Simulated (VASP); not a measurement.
# NbRu (P4/mmm) in VASP: notebook, part 2 of 7

VASP 6.6.1. Earlier steps stand in the parts before.

### Step 10. Equation of state, PBE, 14.75 Å³/atom

INCAR reads:

```
  PREC = Accurate
  ENCUT = 460
  EDIFF = 1E-6
  ISMEAR = -1
  SIGMA = 0.15
  LREAL = F
  LASPH = T
  NELM = 100
  ALGO = Normal
  ISIF = 2
  LWAVE = F
  LCHARG = F
  GGA = PE
  ADDGRID = F
```

KPOINTS reads:

```
Automatic mesh
0
Gamma
  5 5 5
```

POSCAR reads:

```
NbRu
1.0
    2.9696948977      0.0000000000      0.0000000000
    0.0000000000      2.9696948977      0.0000000000
    0.0000000000      0.0000000000      3.3458562515
Ru Nb
1 1
Direct
    0.5000000000      0.5000000000      0.5000000000
    0.0000000000      0.0000000000      0.0000000000
```

On the command line:

```console
$ cat potpaw_PBE.64/Ru/POTCAR potpaw_PBE.64/Nb_pv/POTCAR > POTCAR
$ mpirun -np 1 vasp_std > vasp.out
```

Run time: 5.1 s. Hardware: 1 thread of Intel Xeon Platinum 8488C (Sapphire Rapids), shared host; peak memory 0.14 GiB.

The run converged, but some of its settings lie outside the range that counts as converged, so its numbers aren't taken as properties of the crystal.

Results:

```yaml
Free_energy: -19.5706 eV
Pressure: 24.9 GPa
Band_gap_on_the_k_mesh: none (metal or under the smearing width)
```

Caveat: the k mesh is coarse (spacing up to 0.42 Å⁻¹), so the values aren't converged.

### Step 11. Equation of state, PBE, 15.67 Å³/atom

INCAR is that of step 10.

KPOINTS is that of step 10.

POSCAR reads:

```
NbRu
1.0
    3.0297049021      0.0000000000      0.0000000000
    0.0000000000      3.0297049021      0.0000000000
    0.0000000000      0.0000000000      3.4134675231
Ru Nb
1 1
Direct
    0.5000000000      0.5000000000      0.5000000000
    0.0000000000      0.0000000000      0.0000000000
```

On the command line:

```console
$ cat potpaw_PBE.64/Ru/POTCAR potpaw_PBE.64/Nb_pv/POTCAR > POTCAR
$ mpirun -np 1 vasp_std > vasp.out
```

It took 5.5 s on 1 thread of Intel Xeon Platinum 8488C (Sapphire Rapids), shared host; peak memory 0.14 GiB.

These settings aren't checked as converged: the numbers below hold their error.

Results:

```yaml
Free_energy: -19.7464 eV
Pressure: 6.7 GPa
Band_gap_on_the_k_mesh: none (metal or under the smearing width)
```

Caveat: the k mesh is coarse (spacing up to 0.41 Å⁻¹), so the values aren't converged.

### Step 12. Equation of state, PBE, 14.75 Å³/atom

Edit INCAR of step 11 so:

```diff
@@ -1,3 +1,3 @@
   PREC = Accurate
-  ENCUT = 460
+  ENCUT = 220
   EDIFF = 1E-6
```

KPOINTS reads:

```
Automatic mesh
0
Gamma
  8 8 7
```

POSCAR reads:

```
NbRu
1.0
    2.9696948977      0.0000000000      0.0000000000
    0.0000000000      2.9696948977      0.0000000000
    0.0000000000      0.0000000000      3.3458562515
Ru Nb
1 1
Direct
    0.5000000000      0.5000000000      0.5000000000
    0.0000000000      0.0000000000      0.0000000000
```

Potentials or basis: VASP PAW PBE potentials, release 64 (Ru, Nb_pv).

On the command line:

```console
$ cat potpaw_PBE.64/Ru/POTCAR potpaw_PBE.64/Nb_pv/POTCAR > POTCAR
$ mpirun -np 1 vasp_std > vasp.out
```

Wall time 6.5 s (1 thread of Intel Xeon Platinum 8488C (Sapphire Rapids), shared host); peak memory 0.11 GiB.

The run converged, but some of its settings lie outside the range that counts as converged, so its numbers aren't taken as properties of the crystal.

Results:

```
Free energy            : -19.5381 eV
Band gap on the k mesh : none (metal or under the smearing width)
```

Caveat: the cutoff is under 1.25 times the usual one of these potentials, so pressure, stress and relaxed cells hold a basis-set (Pulay) error.

### Step 13. Equation of state, PBE, 15.67 Å³/atom

INCAR is that of step 12.

KPOINTS is that of step 12.

POSCAR reads:

```
NbRu
1.0
    3.0297049021      0.0000000000      0.0000000000
    0.0000000000      3.0297049021      0.0000000000
    0.0000000000      0.0000000000      3.4134675231
Ru Nb
1 1
Direct
    0.5000000000      0.5000000000      0.5000000000
    0.0000000000      0.0000000000      0.0000000000
```

On the command line:

```console
$ cat potpaw_PBE.64/Ru/POTCAR potpaw_PBE.64/Nb_pv/POTCAR > POTCAR
$ mpirun -np 1 vasp_std > vasp.out
```

Wall time 6.3 s (1 thread of Intel Xeon Platinum 8488C (Sapphire Rapids), shared host); peak memory 0.12 GiB.

The run converged, but some of its settings lie outside the range that counts as converged, so its numbers aren't taken as properties of the crystal.

Results:

```
Free energy            : -19.7081 eV
Band gap on the k mesh : none (metal or under the smearing width)
```

Caveat: the cutoff is under 1.25 times the usual one of these potentials, so pressure, stress and relaxed cells hold a basis-set (Pulay) error.

### Step 14. Equation of state, PBE, 14.75 Å³/atom

Edit INCAR of step 13 so:

```diff
@@ -1,3 +1,3 @@
   PREC = Accurate
-  ENCUT = 220
+  ENCUT = 520
   EDIFF = 1E-6
```

KPOINTS reads:

```
Automatic mesh
0
Gamma
  5 5 5
```

POSCAR reads:

```
NbRu
1.0
    2.9696948977      0.0000000000      0.0000000000
    0.0000000000      2.9696948977      0.0000000000
    0.0000000000      0.0000000000      3.3458562515
Ru Nb
1 1
Direct
    0.5000000000      0.5000000000      0.5000000000
    0.0000000000      0.0000000000      0.0000000000
```

On the command line:

```console
$ cat potpaw_PBE.64/Ru/POTCAR potpaw_PBE.64/Nb_pv/POTCAR > POTCAR
$ mpirun -np 1 vasp_std > vasp.out
```

It took 10 s on 1 thread of Intel Xeon Platinum 8488C (Sapphire Rapids), shared host; peak memory 0.14 GiB.

The run converged, but some of its settings lie outside the range that counts as converged, so its numbers aren't taken as properties of the crystal.

Results:

```yaml
Free_energy: -19.5714 eV
Pressure: 24.9 GPa
Band_gap_on_the_k_mesh: none (metal or under the smearing width)
```

Caveat: the k mesh is coarse (spacing up to 0.42 Å⁻¹), so the values aren't converged.

### Step 15. Equation of state, PBE, 15.67 Å³/atom

INCAR is that of step 14.

KPOINTS is that of step 14.

POSCAR reads:

```
NbRu
1.0
    3.0297049021      0.0000000000      0.0000000000
    0.0000000000      3.0297049021      0.0000000000
    0.0000000000      0.0000000000      3.4134675231
Ru Nb
1 1
Direct
    0.5000000000      0.5000000000      0.5000000000
    0.0000000000      0.0000000000      0.0000000000
```

Potentials or basis: VASP PAW PBE potentials, release 64 (Ru, Nb_pv).

On the command line:

```console
$ cat potpaw_PBE.64/Ru/POTCAR potpaw_PBE.64/Nb_pv/POTCAR > POTCAR
$ mpirun -np 1 vasp_std > vasp.out
```

Run time: 8 s. Hardware: 1 thread of Intel Xeon Platinum 8488C (Sapphire Rapids), shared host; peak memory 0.15 GiB.

The run converged, but some of its settings lie outside the range that counts as converged, so its numbers aren't taken as properties of the crystal.

What came out:

- Free energy: -19.7473 eV
- Pressure: 6.8 GPa
- Band gap on the k mesh: none (metal or under the smearing width)

Caveat: the k mesh is coarse (spacing up to 0.41 Å⁻¹), so the values aren't converged.

### Step 16. Equation of state, PBE, 14.75 Å³/atom

Edit INCAR of step 15 so:

```diff
@@ -1,3 +1,3 @@
   PREC = Accurate
-  ENCUT = 520
+  ENCUT = 650
   EDIFF = 1E-6
```

KPOINTS is that of step 15.

POSCAR reads:

```
NbRu
1.0
    2.9696948977      0.0000000000      0.0000000000
    0.0000000000      2.9696948977      0.0000000000
    0.0000000000      0.0000000000      3.3458562515
Ru Nb
1 1
Direct
    0.5000000000      0.5000000000      0.5000000000
    0.0000000000      0.0000000000      0.0000000000
```

On the command line:

```console
$ cat potpaw_PBE.64/Ru/POTCAR potpaw_PBE.64/Nb_pv/POTCAR > POTCAR
$ mpirun -np 1 vasp_std > vasp.out
```

It took 13 s on 1 thread of Intel Xeon Platinum 8488C (Sapphire Rapids), shared host; peak memory 0.16 GiB.

These settings aren't checked as converged: the numbers below hold their error.

What came out:

```yaml
Free_energy: -19.5720 eV
Pressure: 25.0 GPa
Band_gap_on_the_k_mesh: none (metal or under the smearing width)
```

Caveat: the k mesh is coarse (spacing up to 0.42 Å⁻¹), so the values aren't converged.

### Step 17. Equation of state, PBE, 15.67 Å³/atom

INCAR is that of step 16.

KPOINTS is that of step 16.

POSCAR reads:

```
NbRu
1.0
    3.0297049021      0.0000000000      0.0000000000
    0.0000000000      3.0297049021      0.0000000000
    0.0000000000      0.0000000000      3.4134675231
Ru Nb
1 1
Direct
    0.5000000000      0.5000000000      0.5000000000
    0.0000000000      0.0000000000      0.0000000000
```

On the command line:

```console
$ cat potpaw_PBE.64/Ru/POTCAR potpaw_PBE.64/Nb_pv/POTCAR > POTCAR
$ mpirun -np 1 vasp_std > vasp.out
```

Run time: 10 s. Hardware: 1 thread of Intel Xeon Platinum 8488C (Sapphire Rapids), shared host; peak memory 0.16 GiB.

These settings aren't checked as converged: the numbers below hold their error.

Results:

- Free energy: -19.7480 eV
- Pressure: 6.8 GPa
- Band gap on the k mesh: none (metal or under the smearing width)

Caveat: the k mesh is coarse (spacing up to 0.41 Å⁻¹), so the values aren't converged.

### Step 18. Equation of state, PBE, 14.75 Å³/atom

Edit INCAR of step 17 so:

```diff
@@ -1,3 +1,3 @@
   PREC = Accurate
-  ENCUT = 650
+  ENCUT = 340
   EDIFF = 1E-6
```

KPOINTS reads:

```
Automatic mesh
0
Gamma
  8 8 7
```

POSCAR reads:

```
NbRu
1.0
    2.9696948977      0.0000000000      0.0000000000
    0.0000000000      2.9696948977      0.0000000000
    0.0000000000      0.0000000000      3.3458562515
Ru Nb
1 1
Direct
    0.5000000000      0.5000000000      0.5000000000
    0.0000000000      0.0000000000      0.0000000000
```

Potentials or basis: VASP PAW PBE potentials, release 64 (Ru, Nb_pv).

On the command line:

```console
$ cat potpaw_PBE.64/Ru/POTCAR potpaw_PBE.64/Nb_pv/POTCAR > POTCAR
$ mpirun -np 1 vasp_std > vasp.out
```

Run time: 14 s. Hardware: 1 thread of Intel Xeon Platinum 8488C (Sapphire Rapids), shared host; peak memory 0.13 GiB.

The run converged, but some of its settings lie outside the range that counts as converged, so its numbers aren't taken as properties of the crystal.

What came out:

```
Free energy            : -19.5560 eV
Pressure               : 24.4 GPa
Band gap on the k mesh : none (metal or under the smearing width)
```

### Step 19. Equation of state, PBE, 15.67 Å³/atom

INCAR is that of step 18.

KPOINTS is that of step 18.

POSCAR reads:

```
NbRu
1.0
    3.0297049021      0.0000000000      0.0000000000
    0.0000000000      3.0297049021      0.0000000000
    0.0000000000      0.0000000000      3.4134675231
Ru Nb
1 1
Direct
    0.5000000000      0.5000000000      0.5000000000
    0.0000000000      0.0000000000      0.0000000000
```

On the command line:

```console
$ cat potpaw_PBE.64/Ru/POTCAR potpaw_PBE.64/Nb_pv/POTCAR > POTCAR
$ mpirun -np 1 vasp_std > vasp.out
```

It took 10 s on 1 thread of Intel Xeon Platinum 8488C (Sapphire Rapids), shared host; peak memory 0.13 GiB.

The run converged, but some of its settings lie outside the range that counts as converged, so its numbers aren't taken as properties of the crystal.

Results:

```
Free energy            : -19.7304 eV
Pressure               : 6.4 GPa
Band gap on the k mesh : none (metal or under the smearing width)
```

### Step 20. Equation of state, PBE, 14.75 Å³/atom

Edit INCAR of step 19 so:

```diff
@@ -1,3 +1,3 @@
   PREC = Accurate
-  ENCUT = 340
+  ENCUT = 220
   EDIFF = 1E-6
```

KPOINTS reads:

```
Automatic mesh
0
Gamma
  10 10 9
```

POSCAR reads:

```
NbRu
1.0
    2.9696948977      0.0000000000      0.0000000000
    0.0000000000      2.9696948977      0.0000000000
    0.0000000000      0.0000000000      3.3458562515
Ru Nb
1 1
Direct
    0.5000000000      0.5000000000      0.5000000000
    0.0000000000      0.0000000000      0.0000000000
```

On the command line:

```console
$ cat potpaw_PBE.64/Ru/POTCAR potpaw_PBE.64/Nb_pv/POTCAR > POTCAR
$ mpirun -np 1 vasp_std > vasp.out
```

It took 8 s on 1 thread of Intel Xeon Platinum 8488C (Sapphire Rapids), shared host; peak memory 0.12 GiB.

These settings aren't checked as converged: the numbers below hold their error.

Results:

```yaml
Free_energy: -19.5337 eV
Band_gap_on_the_k_mesh: none (metal or under the smearing width)
```

Caveat: the cutoff is under 1.25 times the usual one of these potentials, so pressure, stress and relaxed cells hold a basis-set (Pulay) error.

### Step 21. Equation of state, PBE, 15.67 Å³/atom

INCAR is that of step 20.

KPOINTS is that of step 20.

POSCAR reads:

```
NbRu
1.0
    3.0297049021      0.0000000000      0.0000000000
    0.0000000000      3.0297049021      0.0000000000
    0.0000000000      0.0000000000      3.4134675231
Ru Nb
1 1
Direct
    0.5000000000      0.5000000000      0.5000000000
    0.0000000000      0.0000000000      0.0000000000
```

Potentials or basis: VASP PAW PBE potentials, release 64 (Ru, Nb_pv).

On the command line:

```console
$ cat potpaw_PBE.64/Ru/POTCAR potpaw_PBE.64/Nb_pv/POTCAR > POTCAR
$ mpirun -np 1 vasp_std > vasp.out
```

It took 13 s on 1 thread of Intel Xeon Platinum 8488C (Sapphire Rapids), shared host; peak memory 0.12 GiB.

These settings aren't checked as converged: the numbers below hold their error.

What came out:

| Item | Value |
| --- | --- |
| Free energy | -19.7059 eV |
| Band gap on the k mesh | none (metal or under the smearing width) |

Caveat: the cutoff is under 1.25 times the usual one of these potentials, so pressure, stress and relaxed cells hold a basis-set (Pulay) error.

### Step 22. Equation of state, PBE, 14.75 Å³/atom

Edit INCAR of step 21 so:

```diff
@@ -1,3 +1,3 @@
   PREC = Accurate
-  ENCUT = 220
+  ENCUT = 400
   EDIFF = 1E-6
```

KPOINTS reads:

```
Automatic mesh
0
Gamma
  8 8 7
```

POSCAR reads:

```
NbRu
1.0
    2.9696948977      0.0000000000      0.0000000000
    0.0000000000      2.9696948977      0.0000000000
    0.0000000000      0.0000000000      3.3458562515
Ru Nb
1 1
Direct
    0.5000000000      0.5000000000      0.5000000000
    0.0000000000      0.0000000000      0.0000000000
```

On the command line:

```console
$ cat potpaw_PBE.64/Ru/POTCAR potpaw_PBE.64/Nb_pv/POTCAR > POTCAR
$ mpirun -np 1 vasp_std > vasp.out
```

Run time: 14 s. Hardware: 1 thread of Intel Xeon Platinum 8488C (Sapphire Rapids), shared host; peak memory 0.14 GiB.

These settings aren't checked as converged: the numbers below hold their error.

Results:

```
Free energy            : -19.5579 eV
Pressure               : 24.8 GPa
Band gap on the k mesh : none (metal or under the smearing width)
```

### Step 23. Equation of state, PBE, 15.67 Å³/atom

INCAR is that of step 22.

KPOINTS is that of step 22.

POSCAR reads:

```
NbRu
1.0
    3.0297049021      0.0000000000      0.0000000000
    0.0000000000      3.0297049021      0.0000000000
    0.0000000000      0.0000000000      3.4134675231
Ru Nb
1 1
Direct
    0.5000000000      0.5000000000      0.5000000000
    0.0000000000      0.0000000000      0.0000000000
```

On the command line:

```console
$ cat potpaw_PBE.64/Ru/POTCAR potpaw_PBE.64/Nb_pv/POTCAR > POTCAR
$ mpirun -np 1 vasp_std > vasp.out
```

Wall time 18 s (1 thread of Intel Xeon Platinum 8488C (Sapphire Rapids), shared host); peak memory 0.14 GiB.

These settings aren't checked as converged: the numbers below hold their error.

What came out:

| Property | Result |
| --- | --- |
| Free energy | -19.7324 eV |
| Pressure | 6.8 GPa |
| Band gap on the k mesh | none (metal or under the smearing width) |

### Step 24. Equation of state, PBE, 14.75 Å³/atom

Edit INCAR of step 23 so:

```diff
@@ -1,3 +1,3 @@
   PREC = Accurate
-  ENCUT = 400
+  ENCUT = 460
   EDIFF = 1E-6
```

KPOINTS is that of step 23.

POSCAR reads:

```
NbRu
1.0
    2.9696948977      0.0000000000      0.0000000000
    0.0000000000      2.9696948977      0.0000000000
    0.0000000000      0.0000000000      3.3458562515
Ru Nb
1 1
Direct
    0.5000000000      0.5000000000      0.5000000000
    0.0000000000      0.0000000000      0.0000000000
```

Potentials or basis: VASP PAW PBE potentials, release 64 (Ru, Nb_pv).

On the command line:

```console
$ cat potpaw_PBE.64/Ru/POTCAR potpaw_PBE.64/Nb_pv/POTCAR > POTCAR
$ mpirun -np 1 vasp_std > vasp.out
```

Wall time 13 s (1 thread of Intel Xeon Platinum 8488C (Sapphire Rapids), shared host); peak memory 0.15 GiB.

These settings aren't checked as converged: the numbers below hold their error.

What came out:

```yaml
Free_energy: -19.5580 eV
Pressure: 24.7 GPa
Band_gap_on_the_k_mesh: none (metal or under the smearing width)
```

### Step 25. Equation of state, PBE, 15.67 Å³/atom

INCAR is that of step 24.

KPOINTS is that of step 24.

POSCAR reads:

```
NbRu
1.0
    3.0297049021      0.0000000000      0.0000000000
    0.0000000000      3.0297049021      0.0000000000
    0.0000000000      0.0000000000      3.4134675231
Ru Nb
1 1
Direct
    0.5000000000      0.5000000000      0.5000000000
    0.0000000000      0.0000000000      0.0000000000
```

On the command line:

```console
$ cat potpaw_PBE.64/Ru/POTCAR potpaw_PBE.64/Nb_pv/POTCAR > POTCAR
$ mpirun -np 1 vasp_std > vasp.out
```

Wall time 13 s (1 thread of Intel Xeon Platinum 8488C (Sapphire Rapids), shared host); peak memory 0.15 GiB.

These settings aren't checked as converged: the numbers below hold their error.

What came out:

* Free energy: -19.7326 eV
* Pressure: 6.7 GPa
* Band gap on the k mesh: none (metal or under the smearing width)

### Step 26. Equation of state, PBE, 14.75 Å³/atom

Edit INCAR of step 25 so:

```diff
@@ -1,3 +1,3 @@
   PREC = Accurate
-  ENCUT = 460
+  ENCUT = 220
   EDIFF = 1E-6
```

KPOINTS reads:

```
Automatic mesh
0
Gamma
  12 12 10
```

POSCAR reads:

```
NbRu
1.0
    2.9696948977      0.0000000000      0.0000000000
    0.0000000000      2.9696948977      0.0000000000
    0.0000000000      0.0000000000      3.3458562515
Ru Nb
1 1
Direct
    0.5000000000      0.5000000000      0.5000000000
    0.0000000000      0.0000000000      0.0000000000
```

On the command line:

```console
$ cat potpaw_PBE.64/Ru/POTCAR potpaw_PBE.64/Nb_pv/POTCAR > POTCAR
$ mpirun -np 1 vasp_std > vasp.out
```

Run time: 15 s. Hardware: 1 thread of Intel Xeon Platinum 8488C (Sapphire Rapids), shared host; peak memory 0.13 GiB.

These settings aren't checked as converged: the numbers below hold their error.

What came out:

- Free energy: -19.5279 eV
- Band gap on the k mesh: none (metal or under the smearing width)

Caveat: the cutoff is under 1.25 times the usual one of these potentials, so pressure, stress and relaxed cells hold a basis-set (Pulay) error.

### Step 27. Equation of state, PBE, 15.67 Å³/atom

INCAR is that of step 26.

KPOINTS is that of step 26.

POSCAR reads:

```
NbRu
1.0
    3.0297049021      0.0000000000      0.0000000000
    0.0000000000      3.0297049021      0.0000000000
    0.0000000000      0.0000000000      3.4134675231
Ru Nb
1 1
Direct
    0.5000000000      0.5000000000      0.5000000000
    0.0000000000      0.0000000000      0.0000000000
```

Potentials or basis: VASP PAW PBE potentials, release 64 (Ru, Nb_pv).

On the command line:

```console
$ cat potpaw_PBE.64/Ru/POTCAR potpaw_PBE.64/Nb_pv/POTCAR > POTCAR
$ mpirun -np 1 vasp_std > vasp.out
```

Wall time 15 s (1 thread of Intel Xeon Platinum 8488C (Sapphire Rapids), shared host); peak memory 0.13 GiB.

The run converged, but some of its settings lie outside the range that counts as converged, so its numbers aren't taken as properties of the crystal.

Results:

| Property | Result |
| --- | --- |
| Free energy | -19.7011 eV |
| Band gap on the k mesh | none (metal or under the smearing width) |

Caveat: the cutoff is under 1.25 times the usual one of these potentials, so pressure, stress and relaxed cells hold a basis-set (Pulay) error.

### Step 28. Equation of state, PBE, 14.75 Å³/atom

Edit INCAR of step 27 so:

```diff
@@ -1,3 +1,3 @@
   PREC = Accurate
-  ENCUT = 220
+  ENCUT = 520
   EDIFF = 1E-6
```

KPOINTS reads:

```
Automatic mesh
0
Gamma
  8 8 7
```

POSCAR reads:

```
NbRu
1.0
    2.9696948977      0.0000000000      0.0000000000
    0.0000000000      2.9696948977      0.0000000000
    0.0000000000      0.0000000000      3.3458562515
Ru Nb
1 1
Direct
    0.5000000000      0.5000000000      0.5000000000
    0.0000000000      0.0000000000      0.0000000000
```

On the command line:

```console
$ cat potpaw_PBE.64/Ru/POTCAR potpaw_PBE.64/Nb_pv/POTCAR > POTCAR
$ mpirun -np 1 vasp_std > vasp.out
```

Run time: 17 s. Hardware: 1 thread of Intel Xeon Platinum 8488C (Sapphire Rapids), shared host; peak memory 0.16 GiB.

These settings aren't checked as converged: the numbers below hold their error.

Results:

| Property | Result |
| --- | --- |
| Free energy | -19.5587 eV |
| Pressure | 24.7 GPa |
| Band gap on the k mesh | none (metal or under the smearing width) |

### Step 29. Equation of state, PBE, 15.67 Å³/atom

INCAR is that of step 28.

KPOINTS is that of step 28.

POSCAR reads:

```
NbRu
1.0
    3.0297049021      0.0000000000      0.0000000000
    0.0000000000      3.0297049021      0.0000000000
    0.0000000000      0.0000000000      3.4134675231
Ru Nb
1 1
Direct
    0.5000000000      0.5000000000      0.5000000000
    0.0000000000      0.0000000000      0.0000000000
```

On the command line:

```console
$ cat potpaw_PBE.64/Ru/POTCAR potpaw_PBE.64/Nb_pv/POTCAR > POTCAR
$ mpirun -np 1 vasp_std > vasp.out
```

Run time: 18 s. Hardware: 1 thread of Intel Xeon Platinum 8488C (Sapphire Rapids), shared host; peak memory 0.16 GiB.

These settings aren't checked as converged: the numbers below hold their error.

What came out:

| Quantity | Value |
| --- | --- |
| Free energy | -19.7336 eV |
| Pressure | 6.7 GPa |
| Band gap on the k mesh | none (metal or under the smearing width) |

(Part 2 of 7 ends here.)
